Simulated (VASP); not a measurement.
Set up this calculation in VASP 6.6.1, as the native input.

| Item | Value |
| --- | --- |
| Task | single point |
| Functional | r2SCAN |
| Dispersion | D3(BJ) |
| Potentials or basis | VASP PAW PBE potentials, release 64 (Li_sv, Ag) |
| Cutoff | 520 eV |
| k mesh | 4 × 4 × 4 |
| Occupations | methfessel-paxton, width 0.1 eV |
| Spin | no spin polarisation |
| Dipole correction | no |
| Further INCAR settings | ALGO = Normal; EDIFF = 1e-06; NBANDS = 18 |

Li3Ag:

```
CELL_PARAMETERS angstrom
0.00000 3.16496 3.16496
3.16496 0.00000 3.16496
3.16496 3.16496 0.00000
ATOMIC_POSITIONS crystal
Li 0.25000 0.25000 0.25000
Li 0.75000 0.75000 0.75000
Li 0.50000 0.50000 0.50000
Ag 0.00000 0.00000 0.00000
```

These files were run (other wordings do the same):

POSCAR

```
Li3Ag
1.0
    0.0000000000      3.1649638747      3.1649638747
    3.1649638747      0.0000000000      3.1649638747
    3.1649638747      3.1649638747      0.0000000000
Li Ag
3 1
Direct
    0.2500000000      0.2500000000      0.2500000000
    0.7500000000      0.7500000000      0.7500000000
    0.5000000000      0.5000000000      0.5000000000
    0.0000000000      0.0000000000      0.0000000000
```

INCAR.step1

```
  ALGO = Normal
  EDIFF = 1E-4
  ENCUT = 520
  GGA = PE
  ISMEAR = 1
  LASPH = True
  LCHARG = False
  LREAL = False
  LWAVE = True
  NBANDS = 18
  NELM = 80
  PREC = Accurate
  SIGMA = 0.1
```

INCAR.step2

```
  ALGO = Normal
  EDIFF = 1E-6
  ENCUT = 520
  ISIF = 2
  ISMEAR = 1
  ISTART = 1
  IVDW = 12
  LASPH = True
  LCHARG = True
  LELF = True
  LMIXTAU = True
  LREAL = False
  LVHAR = True
  LWAVE = False
  METAGGA = R2SCAN
  NBANDS = 18
  NELM = 80
  PREC = Accurate
  SIGMA = 0.1
  VDW_A1 = 0.49484001
  VDW_A2 = 5.73083694
  VDW_S6 = 1.0
  VDW_S8 = 0.78981345
```

KPOINTS

```
k-points
0
Gamma
  4 4 4
```

Potentials or basis: VASP PAW PBE potentials, release 64 (Li_sv, Ag).

Launch:

```bash
$ cat potpaw_PBE.64/Li_sv/POTCAR potpaw_PBE.64/Ag/POTCAR > POTCAR
$ cp INCAR.step1 INCAR
$ mpirun -np 1 vasp_std > vasp.out
$ cp INCAR.step2 INCAR
$ mpirun -np 1 vasp_std > vasp.out
```

Results of the run:

* Band gap on the k mesh: zero (bands 10 and 11 overlap by 4.97 eV)
* Dispersion energy per atom: -0.140 eV

Caveat: the k points lie up to 0.43 Å⁻¹ apart, too coarse for converged energies and pressures of a metal.

Wall time 68 s on 1 thread of Intel Xeon 8259CL, on a shared host, peak memory 0.23 GiB.
